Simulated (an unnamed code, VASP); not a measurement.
**Si54N71 (V_N1): VASP beside the unnamed code**

One calculation is typed for both programs; each brings its own data sets. How far apart do they land? The cell is taken from a series of runs on this material, whose earlier steps may have relaxed, scaled, displaced or heated it; both programs get it as it stands.

Program: the unnamed code. Level of theory: plane waves, with VASP 6.6.1 beside it; PBEsol. Results are calculated unless marked as measured.

## (1) The starting structure

The cell holds 125 atoms: 54 Si and 71 N. Its edges and angles: a = 13.206 Å, b = 13.206 Å, c = 8.731 Å, α = 90.0°, β = 90.0°, γ = 120.0°. It derives from Si3N4 (Si3N4 (P6_3/m)). Nearest the centre at fractional (0.576, 0.453, 0.583): Si35 at 1.73 Å, Si53 at 1.73 Å, Si32 at 1.78 Å, N80 at 2.75 Å, N92 at 2.77 Å, N115 at 2.77 Å, N99 at 2.78 Å, N122 at 2.78 Å. The cell carries charge +3.

## (2) the unnamed code: single point, PBEsol

The unnamed code runs on its PAW soft_1 files.

With cell and atoms fixed, the geometry can't cause a difference; cores, projectors, grids and the points listed under the comparison can.

The input, input.yaml:

```yaml
crystal:
  checkpoint: "../qp3_M2.relax.run"
  host: checkpoint
total_charge: 3
basis:
  ecutwfc: 420
  xc_grid: 2
hamiltonian:
  xc: pbesol
  pseudopotentials: { kind: paw, paw: { folder: soft_1 }, xc_functional: pbe }
kpoints:
  mp_grid: { grid: [2, 2, 2], shift: [0.5, 0.5, 0.5] }
magnetization:
  spin_polarized: true
  initial_magnetization: 2
  spin_locking: { lock_magnetization: hard }
scf:
  occupations: { method: fermi_dirac, width: 0.01 }
  max_iter: 80
output:
  forces: true
  eigenvalues: true
  charged_corrections:
    epsilon: [4.29, 4.29, 4.37]
    static_epsilon: [8.29, 8.29, 8.25]
    defect_position: [0.576408, 0.453208, 0.583333]
  eigenstates: { localisation: true }
  populations: true
  efg: {}
  band_densities: [{ bands: [v1, v1] }, { bands: [c1, c1] }]
  write_density: true
  write_potential: true
  volumetric_format: npy
checkpoint:
  read: "../qp3_M2.relax.run"
  write: "../qp3_M2.point.run"
  compress: false
  write_wavefunctions: false
  write_every: 100000
```

Run with:

```sh
dft run input.yaml --threads 8 --pin off --max-ram 22609MiB --backend cpu --events-out ev --progress --plain --runs-dir out
```

Numbers of over 12 decimals in the logs are rounded to 6 here.

Output:

```text
crystal.checkpoint: the structure is that of <dir>, a `relax` run, at its step 6: its result, under pbesol at a charge of 3 e; 125 atoms read, 0 with a starting moment; crystal.structure_sha256 for this input is
Engine: dft, aarch64-unknown-linux-gnu
Pseudopotentials: kind: paw
Pseudopotential: Si, paw, valence charge 4, recommended cutoff 420 eV (normal), soft_1/Si.paw
Pseudopotential: N, paw, valence charge 5, recommended cutoff 420 eV (normal), soft_1/N.paw
Functional definition: PBEsol
  exchange = pbesol_x
  correlation = pbesol_c
Crystal: 125 atoms, lattice volume = 1318.628 Å³
Basis set: ecut = 420 eV, 25805 PW (Γ), exchange–correlation on 180×180×120 points (8 copies of the dense FFT grid, shifted against one another)
Bands: 410, of which v1, the nominal top of the filled ones, is band 284 counted from 1 (283 counted from 0)
Symmetry: 1 space group operations
Space group: P1 (ITA 1), of the structure as read, at distance tolerance 1.1e-4 Å
Magnetic group: BNS 1.1 (UNI 1), of the structure as read, at distance tolerance 1.1e-4 Å
k-points: 4 of 8 (time reversal used)
Non-local potential: Si, projectors of the file, l = 0: 2, l = 1: 2, l = 2: 1
Non-local potential: N, projectors of the file, l = 0: 2, l = 1: 2, l = 2: 1
PAW form: soft (Blöchl's): semilocal exchange-correlation on the pseudo side does not see the compensation charge
PAW frozen core: Si, regenerated for the run's functional, and the local potential with it (the file was generated under x = pbe(κ = 0.804, μ = 0.219515), c = pbe(β = 0.066725))
PAW frozen core: N, regenerated for the run's functional, and the local potential with it (the file was generated under x = pbe(κ = 0.804, μ = 0.219515), c = pbe(β = 0.066725))
PAW one-centre angular grid: Si, 110 points (default); XC on 64 Gauss nodes
PAW one-centre angular grid: N, 110 points (default); XC on 64 Gauss nodes
Initial density: read from a saved state, or passed on in memory by an earlier SCF of this step, an earlier step, the calling program or the single point that the run made first
Stability of the state it starts from, as read at its close in the collinear treatment: not read negative (Ritz values of 1 − χ₀K, real part plus size of imaginary part, from 0.95 to 1.1, by its mixing steps under no symmetry); read among states of the locked total moment alone; its run was given moments
Starting moments: Σ|m| = 2 μB on 125 of 125 sites; this step starts from the density that it was given
Initial wavefunctions: pseudopotential atomic-orbital guess — the wavefunctions supplied were not used: k-point sampling differs
Functional: x = pbesol(κ = 0.804, μ = 0.123457), c = pbesol(β = 0.046)
iter 1 solved again at ethr=1.15e-6 eV; its pass at ethr=3.10e-3 eV (dr2=6.53e-3 eV) is discarded
SCF iter   1: F=—  HF=-60606.059045 eV  |F-HF|=—  |Δ(HF+E_count)|=         —  Δρ=5.71e-4 (↑1.75e-5 ↓5.71e-4)  dr2=6.31e-3  dr2_m=9.78e-4  M=2.000 μB ∫|m|=2.155 μB  β_m=0.30  ethr=1.15e-6  ⟨swp⟩=10.0  Hψ=28162  notcnv=0  defer=4
preconditioner: auto → Resta (q_TF=auto, 2.371 Å⁻¹)  ε∞=4.0  [insulator: Δε(μ)=0.039 eV  Ē_g=14.028 eV  σ=0.010 eV  W_gap=0.75  n_scr=282 (ndim 8)  ℏωp=24.4 eV  f_vac=0.036  D(μ)=10.69/eV (n_scr^D=44)  ε∞_Penn≈4.0]
spin=Collinear: Resta preconditioning applied to the charge; magnetization (m = ρ↑ − ρ↓) channel mixes plain (no charge-response kernel on spin).
SCF iter   2: F=—  HF=-60606.058269 eV  |F-HF|=—  |Δ(HF+E_count)|=   7.76e-4  Δρ=3.35e-4 (↑9.45e-5 ↓3.35e-4)  dr2=1.44e-3  dr2_m=4.46e-4  M=2.000 μB ∫|m|=2.155 μB  β_m=0.42  ethr=1.11e-6  ⟨swp⟩=1.9  Hψ=3886  notcnv=0
SCF iter   3: F=—  HF=-60606.058222 eV  |F-HF|=—  |Δ(HF+E_count)|=   4.66e-5  Δρ=1.84e-4 (↑8.64e-5 ↓1.84e-4)  dr2=8.09e-4  dr2_m=1.42e-4  M=2.000 μB ∫|m|=2.156 μB  β_m=0.44  ethr=2.54e-7  ⟨swp⟩=2.5  Hψ=5075  notcnv=0
SCF iter   4: F=—  HF=-60606.058188 eV  |F-HF|=—  |Δ(HF+E_count)|=   3.41e-5  Δρ=8.10e-5 (↑4.98e-5 ↓8.10e-5)  dr2=1.52e-4  dr2_m=3.29e-5  M=2.000 μB ∫|m|=2.156 μB  β_m=0.47  ethr=1.42e-7  ⟨swp⟩=1.5  Hψ=3300  notcnv=0
SCF iter   5: F=—  HF=-60606.058163 eV  |F-HF|=—  |Δ(HF+E_count)|=   2.48e-5  Δρ=1.81e-5 (↑1.81e-5 ↓1.74e-5)  dr2=1.18e-5  dr2_m=1.79e-6  M=2.000 μB ∫|m|=2.157 μB  β_m=0.48  ethr=2.67e-8  ⟨swp⟩=2.5  Hψ=5152  notcnv=0
SCF iter   6: F=—  HF=-60606.057679 eV  |F-HF|=—  |Δ(HF+E_count)|=   4.84e-4  Δρ=9.07e-6 (↑9.07e-6 ↓8.08e-6)  dr2=2.31e-6  dr2_m=2.29e-7  M=2.000 μB ∫|m|=2.157 μB  β_m=0.58  ethr=2.08e-9  ⟨swp⟩=2.1  Hψ=4264  notcnv=0
SCF iter   7: F=—  HF=-60606.057679 eV  |F-HF|=—  |Δ(HF+E_count)|=   4.23e-7  Δρ=5.40e-6 (↑3.42e-6 ↓5.40e-6)  dr2=1.14e-6  dr2_m=6.94e-8  M=2.000 μB ∫|m|=2.158 μB  β_m=0.55  ethr=4.07e-10  ⟨swp⟩=2.1  Hψ=4734  notcnv=0
SCF iter   8: F=—  HF=-60606.057679 eV  |F-HF|=—  |Δ(HF+E_count)|=   3.59e-8  Δρ=2.73e-6 (↑1.15e-6 ↓2.73e-6)  dr2=2.87e-7  dr2_m=1.80e-8  M=2.000 μB ∫|m|=2.158 μB  β_m=0.53  ethr=2.01e-10  ⟨swp⟩=2.5  Hψ=4490  notcnv=0
[...]
k-point 3 ↓: bands = [... 280 lower, 7.5264, 7.6319, 7.6541, 7.8771, 7.9230, 10.3544, 10.5328, 12.2963, ... 122 higher]
--- Löwdin populations: 125 sites ---
  site symbol       q [e]    m [muB]
     0     Si      2.6297    -0.0029
     1     Si      2.6269    -0.0022
     2     Si      2.6272    -0.0040
     3     Si      2.6283    -0.0034
     4     Si      2.6266    -0.0022
     5     Si      2.6278    -0.0038
     6     Si      2.6288    -0.0037
     7     Si      2.6276    -0.0035
     8     Si      2.6283    -0.0027
     9     Si      2.6284    -0.0029
    10     Si      2.6283    -0.0036
    11     Si      2.6300    -0.0029
    12     Si      2.6294    -0.0035
    13     Si      2.6262    -0.0018
    14     Si      2.6275    -0.0038
    15     Si      2.6291    -0.0037
    16     Si      2.6319    -0.0017
    17     Si      2.6280    -0.0038
    18      N      5.8790     0.0463
    19      N      5.8911     0.0273
    20      N      5.8742     0.0692
    21      N      5.8747     0.0658
    22      N      5.8775     0.0605
    23      N      5.8951     0.0195
[...]
117      N      5.8826     0.0219
   118      N      5.8797     0.0298
   119      N      5.8799     0.0255
   120      N      5.8798     0.0308
   121      N      5.8628     0.0159
   122      N      5.8796     0.0283
   123      N      5.8675     0.0158
   124      N      5.8792     0.0304
  spilling = 0.013954 (of n_electrons = 568.000000)
--- Band densities, each state counted as filled ---
  window                                       electrons  max residual (eV)  cut levels
  bands: [v1, v1]                    1.000000 + 1.000000             4.5e-5           0
  bands: [c1, c1]                    1.000000 + 1.000000             4.6e-5           0
```

Elapsed: 6 min, on 8 threads of Arm Neoverse V2, shared host; peak memory 16 GiB.

## (3) VASP: single point, PBEsol

The same cell, functional, mesh and smearing now go to VASP, with its own data sets.

Lines of VASP's logs that name or quote its potential files are left out.

The input, INCAR:

```
SYSTEM = Si54N71
PREC = Accurate
ENCUT = 520
EDIFF = 1E-06
NELM = 200
ISMEAR = -1
SIGMA = 0.01
LREAL = Auto
ALGO = Normal
GGA = PS
NELECT = 568
NBANDS = 384
ISPIN = 2
MAGMOM = -0 -0 -0 -0 -0 -0 -0 -0 -0 -0 -0 -0 -0 -0 -0 -0 -0 -0 -0 -0 -0 -0 -0 -0 -0 -0 -0 -0 -0 -0 -0 0 -0 -0 0 -0 -0 -0 -0 -0 -0 -0 -0 -0 -0 -0 -0 -0 -0 -0 -0 -0 0 -0 0.03 0.02 0.05 0.04 0.04 0.01 0.02 0.02 0.02 0.02 0.01 0.02 0.02 0.01 0.02 0.02 0.02 0.02 0.02 0.02 0.02 0.02 0.01 0.02 0.04 0.01 0.04 0.04 0.03 0.01 0.02 0.02 0.01 0.02 0.01 0.02 0.02 0.01 0.02 0.01 0.01 0.02 0.02 0.02 0.01 0.02 0.02 0.03 0.02 0.05 0.04 0.04 0.01 0.02 0.02 0.02 0.02 0.01 0.02 0.02 0.01 0.02 0.02 0.01 0.02 0.02 0.02 0.01 0.02 0.01 0.02
LORBIT = 11
LWAVE = .FALSE.
LCHARG = .FALSE.
ISIF = 2
ISYM = 0
NUPDOWN = 2
LASPH = .TRUE.
GGA_COMPAT = .FALSE.
KPAR = 4
```

The input, POSCAR:

```
Si54N71
1.0
   11.4366858822      6.6029736727      0.0000000000
  -11.4366858822      6.6029736727      0.0000000000
    0.0000000000      0.0000000000      8.7307673276
Si N
54 71
Direct
    0.0185632185      0.8065934084      0.2504544385
    0.3528799220      0.4733825880      0.2500807100
[... 9 atom lines left out ...]
    0.8584467622      0.5448684708      0.2502889030
[... 1 atom line left out ...]
    0.4540512173      0.3148403661      0.2494849362
[... 2 atom lines left out ...]
    0.6469431473      0.5282480165      0.0835855246
[... 2 atom lines left out ...]
    0.3524099396      0.4755808630      0.5834820010
    0.6870227230      0.1400088163      0.5835409425
[... 1 atom line left out ...]
    0.5450090805      0.6866961846      0.4170421887
    0.8794438681      0.3525753944      0.4167239045
[... 1 atom line left out ...]
    0.4746773183      0.1205625229      0.4170232356
    0.8063107724      0.7870603922      0.4175092485
    0.1942463646      0.2138730202      0.5835421810
[... 1 atom line left out ...]
    0.8604251387      0.5455171066      0.5835916210
[... 1 atom line left out ...]
    0.4504370430      0.3105463656      0.5834861933
[... 2 atom lines left out ...]
    0.6463793057      0.5272089104      0.4180426753
[... 2 atom lines left out ...]
    0.3528509124      0.4733566751      0.9170583172
[... 2 atom lines left out ...]
    0.5450622242      0.6867078290      0.7500613847
    0.8796057216      0.3526071682      0.7502095247
[... 1 atom line left out ...]
    0.4747369559      0.1205995244      0.7500876304
    0.8064072030      0.7871763313      0.7496536061
[... 2 atom lines left out ...]
    0.8584768188      0.5449052988      0.9167932807
[... 1 atom line left out ...]
    0.4540021263      0.3148140407      0.9176732715
[... 2 atom lines left out ...]
    0.6463831337      0.5271975857      0.7490927596
[... 2 atom lines left out ...]
    0.3334764716      0.3333796192      0.2507090385
[... 3 atom lines left out ...]
    0.6661609168      0.6674382726      0.0835618936
[... 7 atom lines left out ...]
    0.4572536026      0.2438601112      0.0836009354
[... 6 atom lines left out ...]
    0.7852496711      0.5426682928      0.0835079795
[... 1 atom line left out ...]
    0.5758603482      0.4541806916      0.2511490445
[... 1 atom line left out ...]
    0.9996100324      0.6667015258      0.5836972962
    0.3359917921      0.3364821198      0.5834479168
[... 3 atom lines left out ...]
    0.6651765714      0.6658789000      0.4194392366
    0.2130674920      0.4569102353      0.5835407689
    0.5475025751      0.1231453658      0.5835989243
    0.8793086197      0.7888081484      0.5835702079
[... 1 atom line left out ...]
    0.4245080161      0.5462540991      0.4171945246
[... 2 atom lines left out ...]
    0.4614471561      0.2467469364      0.4179801169
[... 1 atom line left out ...]
    0.2123746940      0.0922228352      0.5835502927
    0.5424286724      0.7571254933      0.5835363508
    0.8773592709      0.4233634670      0.5834264345
[... 2 atom lines left out ...]
    0.7834487178      0.5399939488      0.4192403146
[... 3 atom lines left out ...]
    0.3334730388      0.3334050932      0.9164391149
[... 3 atom lines left out ...]
    0.6652593107      0.6659436333      0.7477082631
[... 4 atom lines left out ...]
    0.4245240929      0.5461449816      0.7498746286
[... 2 atom lines left out ...]
    0.4613333303      0.2467436955      0.7490877063
[... 6 atom lines left out ...]
    0.7834191010      0.5399121078      0.7478604740
[... 1 atom line left out ...]
    0.5758593529      0.4541064563      0.9160079035
    0.9104113949      0.1202777760      0.9166989383
```

The input, KPOINTS:

```
Points of the shifted mesh
8
Reciprocal
 0.2500000000  0.2500000000  0.2500000000 1
 0.2500000000  0.2500000000  0.7500000000 1
 0.2500000000  0.7500000000  0.2500000000 1
 0.2500000000  0.7500000000  0.7500000000 1
 0.7500000000  0.2500000000  0.2500000000 1
 0.7500000000  0.2500000000  0.7500000000 1
 0.7500000000  0.7500000000  0.2500000000 1
 0.7500000000  0.7500000000  0.7500000000 1
```

PAW data sets: Si and N (PBE family, release 64).

Run with:

```sh
mpirun -np 16 vasp_std
```

Output:

```text
[banner, memory and clock lines left out]
running   16 mpi-ranks, on    1 nodes
[...]
|                                                                             |
|           W    W    AA    RRRRR   N    N  II  N    N   GGGG   !!!           |
|           W    W   A  A   R    R  NN   N  II  NN   N  G    G  !!!           |
|           W    W  A    A  R    R  N N  N  II  N N  N  G       !!!           |
|           W WW W  AAAAAA  RRRRR   N  N N  II  N  N N  G  GGG   !            |
|           WW  WW  A    A  R   R   N   NN  II  N   NN  G    G                |
|           W    W  A    A  R    R  N    N  II  N    N   GGGG   !!!           |
|                                                                             |
|     For optimal performance we recommend to set                             |
|       NCORE = 2 up to number-of-cores-per-socket                            |
|     NCORE specifies how many cores store one orbital (NPAR=cpu/NCORE).      |
|     This setting can greatly improve the performance of VASP for DFT.       |
[...]
DAV:   5    -0.122758542446E+04   -0.14246E+00   -0.14221E+00 15184   0.189E+00BRMIX: very serious problems
 the old and the new charge density differ
 old charge density:   571.00000 new  568.00000
BRMIX: very serious problems
 the old and the new charge density differ
 old charge density:   571.00000 new  568.00000
BRMIX: very serious problems
 the old and the new charge density differ
 old charge density:   571.00000 new  568.00000
BRMIX: very serious problems
 the old and the new charge density differ
 old charge density:   571.00000 new  568.00000
    0.856E+01
DAV:   6    -0.109306944935E+04    0.13452E+03   -0.50136E+02 14392   0.301E+01    0.392E+01
DAV:   7    -0.109157537927E+04    0.14941E+01   -0.25104E+01 14928   0.703E+00    0.182E+01
DAV:   8    -0.109069164526E+04    0.88373E+00   -0.15900E+00 14704   0.230E+00    0.679E+00
DAV:   9    -0.109058427262E+04    0.10737E+00   -0.34146E-01 14576   0.116E+00    0.225E+00
[...]
DAV:  19    -0.109060586986E+04   -0.64900E-05   -0.50078E-06 12704   0.352E-03    0.365E-03
DAV:  20    -0.109060587168E+04   -0.18196E-05   -0.18895E-06 10352   0.211E-03    0.215E-03
DAV:  21    -0.109060587191E+04   -0.22838E-06   -0.60486E-07 10016   0.125E-03
   1 F= -.10906059E+04 E0= -.10906040E+04  d E =-.372247E-02  mag=     2.0000
```

From OUTCAR (step 3):

```text
 magnetization (x)
# of ion       s       p       d       tot
------------------------------------------
    1       -0.000  -0.001   0.000  -0.001
    2       -0.000  -0.001   0.000  -0.001
    3       -0.001  -0.001   0.000  -0.002
    4       -0.001  -0.001   0.000  -0.002
    5       -0.000  -0.001   0.000  -0.001
    6       -0.001  -0.001   0.000  -0.002
[...]
123        0.000   0.019   0.000   0.020
  124        0.000   0.011   0.000   0.011
  125        0.000   0.021   0.000   0.021
--------------------------------------------------
tot          0.014   1.416   0.000   1.430
```

The cell is charged against a uniform background.

The run ends at a pressure of -3.91 GPa, with forces up to 0.055 eV/Å.

## (4) Comparison

Known differences besides the potentials themselves: VASP starts from the moments at which the unnamed code ended; the cutoff is 420 eV in the unnamed code and 520 eV in VASP (PREC = Accurate, projectors in real space); the unnamed code makes its cores anew for this functional, VASP keeps those of its PBE data sets. Total energies have different zeros and are not compared.

Compared:

```
                             quantity  unnamed  VASP  difference
total moment, fixed by the input (μB)    2.00  2.00        0.00
```

The largest component of a force difference here is 20 meV/Å. The cell carries a charge of +3 e against a uniform background, so its pressure also hangs on how the neutralising background is counted, and in a defect's cell a gap may be the spacing between its levels.

## (5) Results

```
difference in total moment, fixed by the input (single point, PBEsol) : 0 μB
```

In words: The difference in total moment, fixed by the input is 0 μB (single point, PBEsol). Such differences can come from data sets, numerical settings and the points named under the comparisons, not from the functional's error against experiment.

[Lines on the potential files, build, host, timing and source positions are cut from VASP's logs without a mark.]

[Logs are printed without paths, hosts, clocks, repeated set-up lines and the standing remarks that a program may print on its own settings, such as how far it seeks lower states.]

[Hosts, paths, dates, database ids (printed as entryN), source tags and the programs' standing remarks are cut or masked in the printed files.]

[VASP runs that did not converge can be left out without a line of their own.]
